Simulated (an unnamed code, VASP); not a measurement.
# RbBr in two plane-wave programs

Aim: how closely do two programs agree when they are given the same cell, functional and k mesh? The structure shown is the end of the unnamed-code relaxation below.

Calculated with the unnamed code; plane waves, with VASP 6.6.1 beside it; HSE06.

**1. The starting structure**

The structure is cubic, space group Fm-3m (No. 225). The conventional cell has a = 6.975 Å, b = 6.975 Å, c = 6.975 Å, α = 90.00°, β = 90.00°, γ = 90.00°. Nearest to Rb lie 6 Br at 3.49 Å. Nearest to Br lie 6 Rb at 3.49 Å. Farther neighbours and most contacts between anions are not listed.

**2. The unnamed code: relaxation, HSE06**

The unnamed code runs on its default PAW (the set named soft_2) files.

This run makes the geometry at which the two programs are then compared.

input.yaml

```yaml
crystal:
  lattice:
    - [0.0, 3.427, 3.427]
    - [3.427, 0.0, 3.427]
    - [3.427, 3.427, 0.0]
  atoms:
    - { symbol: Rb, position: [0.0, 0.0, 0.0] }
    - { symbol: Br, position: [0.5, 0.5, 0.5] }
kpoints:
  mp_grid: { grid: [4, 4, 4] }
hamiltonian:
  xc: hse06
scf:
  occupations: { method: gaussian, width: 0.02 }
output:
  forces: true
  stress: true
  eigenvalues: true
relax:
  adjacent_minimum: "off"
  f_tol: 0.005
  max_steps: 15
  cell: { stress_tol: 0.03 }
```

The run is started by

```console
$ dft run input.yaml --threads 4 --pin off --max-ram 8192MiB --backend cpu --events-out ev --progress --plain --runs-dir out
```

Numbers of over 12 decimals in the logs are rounded to 6 here.

What it wrote:

```text
Engine: dft, aarch64-unknown-linux-gnu
Pseudopotentials: kind: paw
Pseudopotential: Rb, paw, valence charge 9, recommended cutoff 420 eV (normal), Rb.paw
Pseudopotential: Br, paw, valence charge 7, recommended cutoff 420 eV (normal), Br.paw
Functional definition: HSE06
  parameter a = 0.25
  parameter omega = 0.11/bohr
  exchange = pbe_x - a*pbe_x_sr(omega) + a*exact_x_sr(omega)
  correlation = pbe_c
Crystal: 2 atoms, lattice volume = 80.496 Å³
Basis set: ecut = 420 eV, 1591 PW (Γ), exchange–correlation on 72×72×72 points (8 copies of the dense FFT grid, shifted against one another)
Bands: 12, of which v1, the nominal top of the filled ones, is band 8 counted from 1 (7 counted from 0)
Symmetry: 48 space group operations
Space group: Fm-3m (ITA 225), of the structure as read, at distance tolerance 4.3e-5 Å
k-points: 8 of 64
Non-local potential: Rb, projectors of the file, l = 0: 3, l = 1: 2, l = 2: 2
Non-local potential: Br, projectors of the file, l = 0: 2, l = 1: 2, l = 2: 2
PAW form: soft (Blöchl's): semilocal exchange-correlation on the pseudo side does not see the compensation charge
PAW frozen core: Rb, regenerated for the run's functional, and the local potential with it (the file was generated under x = pbe(κ = 0.804, μ = 0.219515), c = pbe(β = 0.066725))
PAW frozen core: Br, regenerated for the run's functional, and the local potential with it (the file was generated under x = pbe(κ = 0.804, μ = 0.219515), c = pbe(β = 0.066725))
PAW one-centre angular grid: Rb, 110 points (default); XC on 64 Gauss nodes
PAW one-centre angular grid: Br, 110 points (default); XC on 64 Gauss nodes
Initial density: superposition of atomic densities (neutral atoms: chi_scale 0, normalization atom), corrected by the library's trained network
Initial wavefunctions: pseudopotential atomic-orbital guess
Functional: x = pbe(κ = 0.804, μ = 0.219515), c = pbe(β = 0.066725), warm-up for x = pbe(κ = 0.804, μ = 0.219515) + 0.25 (exact − pbe) at short range (hse, ω = 0.207870 Å⁻¹), c = pbe(β = 0.066725); HSE06 as pw.x's `hse` composes it (authors' and Libxc's form: `xc: wpbeh`)
SCF iter   1: F=—  HF=-6054.048995 eV  |F-HF|=—  |Δ(HF+E_count)|=         —  Δρ=1.39e-3  dr2=2.15e-3  ethr=1.77e-3  ⟨swp⟩=10.8  Hψ=497  notcnv=0
preconditioner: auto → none  [insulator: Δε(μ)=4.332 eV  Ē_g=13.319 eV  σ=0.020 eV  W_gap=1.00  n_scr=14 (ndim 8)  ℏωp=15.5 eV  f_vac=0.082  D(μ)=0.00/eV (n_scr^D=0)]
iter 2 solved again at ethr=3.16e-7 eV; its pass at ethr=1.34e-5 eV (dr2=5.05e-5 eV) is discarded
SCF iter   2: F=-6054.048611 eV  HF=-6054.048628 eV  |F-HF|=1.71e-5  |Δ(HF+E_count)|=   3.67e-4  Δρ=2.72e-4  dr2=5.25e-5  ethr=3.16e-7  ⟨swp⟩=3.1  Hψ=503  notcnv=0  defer=2
SCF 1 stopped early in 2 iterations: F = -6054.048611 eV  dr2 = 5.25e-5
  greatest PAW one-centre occupation: 0.973 electrons in one spin orbital (limit 2), on the Rb atom at site 0 (counted from 0), in its partial waves of l = 0
Initial density: handed on by an earlier stage of this run
Initial wavefunctions: those handed on with the density
Functional: x = pbe(κ = 0.804, μ = 0.219515) + 0.25 (exact − pbe) at short range (hse, ω = 0.207870 Å⁻¹), c = pbe(β = 0.066725); HSE06 as pw.x's `hse` composes it (authors' and Libxc's form: `xc: wpbeh`)
Exchange kernel: α = 0.2500, screened, ω = 0.2079 Å⁻¹, Wigner–Seitz truncation, v(0) = 1042.9515 eV·Å³, q-mesh 4×4×4, nearest image of the exchange supercell L = 19.39 Å, pair-density grid 18×18×18, without the augmentation charges, whose exchange is taken in its separable form by FFT convolution over the k-point mesh (sized by the pseudopotential files, 27×27×27 at the most), smooth part of the exact exchange by density-matrix convolution
Frozen-core exchange: fock
SCF iter   1: F=—  HF=-6058.558996 eV  |F-HF|=—  |Δ(HF+E_count)|=         —  Δρ=2.48e-3  dr2=4.65e-3  ethr=3.28e-6  ⟨swp⟩=7.8  Hψ=480  notcnv=0
preconditioner: auto → none  [insulator: Δε(μ)=5.540 eV  Ē_g=14.989 eV  σ=0.020 eV  W_gap=1.00  n_scr=14 (ndim 8)  ℏωp=15.5 eV  f_vac=0.081  D(μ)=0.00/eV (n_scr^D=0)]
SCF iter   2: F=—  HF=-6058.557588 eV  |F-HF|=—  |Δ(HF+E_count)|=   1.41e-3  Δρ=1.11e-3  dr2=7.09e-4  ethr=3.28e-6  ⟨swp⟩=3.0  Hψ=244  notcnv=0
SCF iter   3: F=—  HF=-6058.559145 eV  |F-HF|=—  |Δ(HF+E_count)|=   1.56e-3  Δρ=3.92e-4  dr2=1.54e-4  ethr=3.28e-6  ⟨swp⟩=3.2  Hψ=212  notcnv=0
SCF iter   4: F=—  HF=-6058.559100 eV  |F-HF|=—  |Δ(HF+E_count)|=   4.44e-5  Δρ=3.29e-5  dr2=2.20e-6  ethr=9.16e-7  ⟨swp⟩=3.0  Hψ=184  notcnv=0
SCF iter   5: F=-6058.559114 eV  HF=-6058.559114 eV  |F-HF|=2.13e-7  |Δ(HF+E_count)|=   1.38e-5  Δρ=1.94e-5  dr2=6.03e-7  ethr=6.21e-9  ⟨swp⟩=3.8  Hψ=234  notcnv=0
SCF 2 stopped early in 5 iterations: F = -6058.559114 eV  dr2 = 6.03e-7
hybrid outer 1: dexx = +2.150e-3 eV, tail = 7.77e-6 eV
[...]
Frozen-core exchange: fock
SCF iter   1: F=—  HF=-6058.568373 eV  |F-HF|=—  |Δ(HF+E_count)|=         —  Δρ=4.01e-6  dr2=1.18e-8  ethr=5.61e-9  ⟨swp⟩=5.9  Hψ=304  notcnv=0
preconditioner: auto → none  [insulator: Δε(μ)=5.382 eV  Ē_g=14.868 eV  σ=0.020 eV  W_gap=1.00  n_scr=14 (ndim 8)  ℏωp=15.1 eV  f_vac=0.094  D(μ)=0.00/eV (n_scr^D=0)]
SCF iter   2: F=—  HF=-6058.568373 eV  |F-HF|=—  |Δ(HF+E_count)|=   3.49e-9  Δρ=1.42e-6  dr2=6.98e-10  ethr=6.69e-11  ⟨swp⟩=3.0  Hψ=190  notcnv=0
[...]
Exchange kernel: α = 0.2500, screened, ω = 0.2079 Å⁻¹, Wigner–Seitz truncation, v(0) = 1043.5978 eV·Å³, q-mesh 4×4×4, nearest image of the exchange supercell L = 19.73 Å, pair-density grid 18×18×18, without the augmentation charges, whose exchange is taken in its separable form by FFT convolution over the k-point mesh (sized by the pseudopotential files, 27×27×27 at the most), smooth part of the exact exchange by density-matrix convolution
Frozen-core exchange: fock
iter 1 solved again at ethr=1.81e-9 eV; its pass at ethr=1.00e-1 eV (dr2=2.90e-7 eV) is discarded
SCF iter   1: F=—  HF=-6058.569145 eV  |F-HF|=—  |Δ(HF+E_count)|=         —  Δρ=5.90e-5  dr2=4.31e-7  ethr=1.81e-9  ⟨swp⟩=18.2  Hψ=1008  notcnv=6
preconditioner: auto → none  [insulator: Δε(μ)=5.803 eV  Ē_g=15.274 eV  σ=0.020 eV  W_gap=1.00  n_scr=14 (ndim 8)  ℏωp=15.1 eV  f_vac=0.094  D(μ)=0.00/eV (n_scr^D=0)]
SCF iter   2: F=—  HF=-6058.569146 eV  |F-HF|=—  |Δ(HF+E_count)|=   1.58e-6  Δρ=3.01e-5  dr2=1.37e-7  ethr=1.81e-9  ⟨swp⟩=3.0  Hψ=184  notcnv=0
iter 3 solved again at ethr=1.49e-11 eV; its pass at ethr=6.13e-10 eV (dr2=2.39e-9 eV) is discarded
SCF iter   3: F=—  HF=-6058.569147 eV  |F-HF|=—  |Δ(HF+E_count)|=   5.80e-7  Δρ=1.34e-6  dr2=2.51e-9  ethr=1.49e-11  ⟨swp⟩=2.0  Hψ=384  notcnv=0
SCF iter   4: F=—  HF=-6058.569147 eV  |F-HF|=—  |Δ(HF+E_count)|=   1.24e-8  Δρ=3.92e-7  dr2=2.36e-11  ethr=1.38e-11  ⟨swp⟩=4.0  Hψ=282  notcnv=0  defer=30
SCF iter   5: F=-6058.569147 eV  HF=-6058.569147 eV  |F-HF|=5.46e-10  |Δ(HF+E_count)|=  1.38e-10  Δρ=1.49e-7  dr2=4.60e-12  ethr=1.00e-12  ⟨swp⟩=5.6  Hψ=235  notcnv=0
SCF 14 converged in 5 iterations: F = -6058.569147 eV  dr2 = 4.60e-12
hybrid outer 1: dexx = +9.596e-7 eV, tail = 7.96e-9 eV
Exchange kernel: α = 0.2500, screened, ω = 0.2079 Å⁻¹, Wigner–Seitz truncation, v(0) = 1043.5978 eV·Å³, q-mesh 4×4×4, nearest image of the exchange supercell L = 19.73 Å, pair-density grid 18×18×18, without the augmentation charges, whose exchange is taken in its separable form by FFT convolution over the k-point mesh (sized by the pseudopotential files, 27×27×27 at the most), smooth part of the exact exchange by density-matrix convolution
Frozen-core exchange: fock
SCF iter   1: F=—  HF=-6058.569148 eV  |F-HF|=—  |Δ(HF+E_count)|=         —  Δρ=7.71e-7  dr2=3.64e-10  ethr=2.49e-10  ⟨swp⟩=13.9  Hψ=490  notcnv=0
preconditioner: auto → none  [insulator: Δε(μ)=5.382 eV  Ē_g=14.870 eV  σ=0.020 eV  W_gap=1.00  n_scr=14 (ndim 8)  ℏωp=15.1 eV  f_vac=0.094  D(μ)=0.00/eV (n_scr^D=0)]
SCF iter   2: F=-6058.569148 eV  HF=-6058.569148 eV  |F-HF|=2.82e-11  |Δ(HF+E_count)|=  1.36e-11  Δρ=1.75e-7  dr2=6.14e-12  ethr=1.59e-12  ⟨swp⟩=3.0  Hψ=192  notcnv=0
SCF 15 converged in 2 iterations: F = -6058.569148 eV  dr2 = 6.14e-12
  Residual-converged pass: ⟨swp⟩=5.0  Hψ=317  notcnv=0  max |occ|·‖R‖ = 9.7e-9 eV (tolerance 1.0e-8 eV)  dr2=6.61e-12  dr2_onsite=1.45e-12  max |Δocc| = 0.0e0
hybrid outer 2: dexx = +6.060e-11 eV, tail = 1.63e-11 eV, Δε = 1.05e-5 eV (about 4.37e-7 eV left of the loop's levels)
relax step   5: F+E_penalty+E_count = -6058.56914764 eV  Δ(F+E_penalty+E_count) = -7.750e-4 eV  max|allowed force component| = 5.325e-30 eV/Å  Δτ_max = 0.0000 Å  P = +0.002 GPa  Ω = 84.840 Å³  stress off target by 1.75e-3 GPa  SCF on the basis re-selected at this cell (its energy is not comparable with the rows above)  (7 SCF iters)
basis re-selected at this cell: Δ(F+E_penalty+E_count) = -7.750e-4 eV, ΔP = -0.000 GPa vs the last step (what re-selecting the basis moved, of the pressure what is left beyond the Pulay correction that the steps carried, after the strain that the cell walked since its last selection, with what the two solves' SCF thresholds leave and, on support functions, any second-order correction that the steps lacked; it is no m [...]
hybrid SCF converged: 2 outer / 7 inner (+0 warm-up), last move |dexx| = 6.06e-11 eV, tail = 1.63e-11 eV
Stability not checked: this state was not tested for a lower state beside it, because the functional holds exact exchange (a hybrid, or Hartree-Fock), whose exchange loop this test does not read (fock_operator; see scf.lower_state_search)
Free energy (F): -6058.569148 eV
Frozen-core exchange: fock
Harris-Foulkes:  -6058.569148 eV  (|F-HF|=2.82e-11)
Internal energy: -6058.569148 eV  (E = F + TS)
E sigma→0 (E₀):  -6058.569148 eV
Fermi energy:    2.709782 eV
--- Per-component energies (eV) ---
  E_band       = -135.584200
  E_kinetic    = 326.696609
  E_local      = -818.627667  (includes V_loc(G=0)·N_el)
  E_nonlocal   = 242.318975
  E_hartree    = 213.627863
  E_xc         = -314.007081
  E_vxc        = -193.492938  (∫ρ·V_xc dr)
  E_exx        = -33.274871  (= α·E_x^exact, valence–valence)
  E_paw        = -4917.611565  (= ΣΔE_a)
  E_vpaw       = -53.185181  (= ΣTr[D̂ρ^β])
  E_aug_tail   = -0.000001  (compensation charges beyond the density's cutoff)
  E_ewald      = -756.959090
  E_core_change = -0.732320  (= ΣΔE_core)
  E_smearing   = -0.000000  (= −TS)
  E_closure    = 0.000000  (closes the sum)
  Σ components = -6058.569148   (vs F -6058.569148, Δ=9.09e-13)
--- Forces (eV/Å), atoms counted from 1 ---
  atom   1  Rb    -0.00000000     0.00000000    -0.00000000
  atom   2  Br     0.00000000    -0.00000000    -0.00000000
  max |Σ_I F_I| component: 7.23e-30 eV/Å
--- Stress (GPa, compression-positive) ---
        0.001748      -0.000000      -0.000000
       -0.000000       0.001748      -0.000000
       -0.000000      -0.000000       0.001748
  P = ⅓ Tr σ = 0.0017 GPa (0.017 kbar)
--- Band table (eV; the first three rows and the last of 8) ---
  k-point 0: bands = [... 4 lower, -9.1126, 0.0189, 0.0189, 0.0189, 5.4005, 8.5279, 8.5279, 8.5279]
  k-point 1: bands = [... 4 lower, -9.0889, -0.4961, -0.1467, -0.1467, 6.6263, 8.3184, 9.2446, 9.2446]
  k-point 2: bands = [... 4 lower, -9.0655, -0.9102, -0.3017, -0.3017, 7.8313, 8.7906, 10.7488, 10.7488]
  k-point 7: bands = [... 4 lower, -9.0936, -0.4390, -0.3312, -0.3312, 8.2251, 8.2251, 9.3683, 9.8003]
--- Relaxed structure (4 steps of the walk, 4 accepted, 1 SCFs on fresh bases) ---
  F+E_penalty+E_count = -6058.56914764 eV   max|allowed force component| = 5.325e-30 eV/Å   (the final SCF, on the basis selected at the relaxed cell)
  cell:  # Å, volume = 84.8402 Å³
    - [0, 3.487577, 3.487577]
    - [3.487577, 0, 3.487577]
    - [3.487577, 3.487577, 0]
  atoms:
    - { symbol: Rb, position: [0, 0, 0] }
    - { symbol: Br, position: [0.500000, 0.500000, 0.500000] }
```

Wall time 21 s (4 threads of Arm Neoverse V1, shared host); peak memory 0.84 GiB.

In the SCF lines HF is the Harris–Foulkes energy and dr2 the Hartree energy of the density residual, in eV; the loop may stop once dr2 is under the threshold and the program's other checks hold. Hψ counts applications of the Hamiltonian.

(Part 1 of 2 ends here.)

[Lines on the potential files, build, host, timing and source positions are cut from VASP's logs without a mark.]

[Logs are printed without paths, hosts, clocks, repeated set-up lines and the standing remarks that a program may print on its own settings, such as how far it seeks lower states.]

[Hosts, paths, dates, database ids (printed as entryN), source tags and the programs' standing remarks are cut or masked in the printed files.]

[VASP runs that did not converge can be left out without a line of their own.]
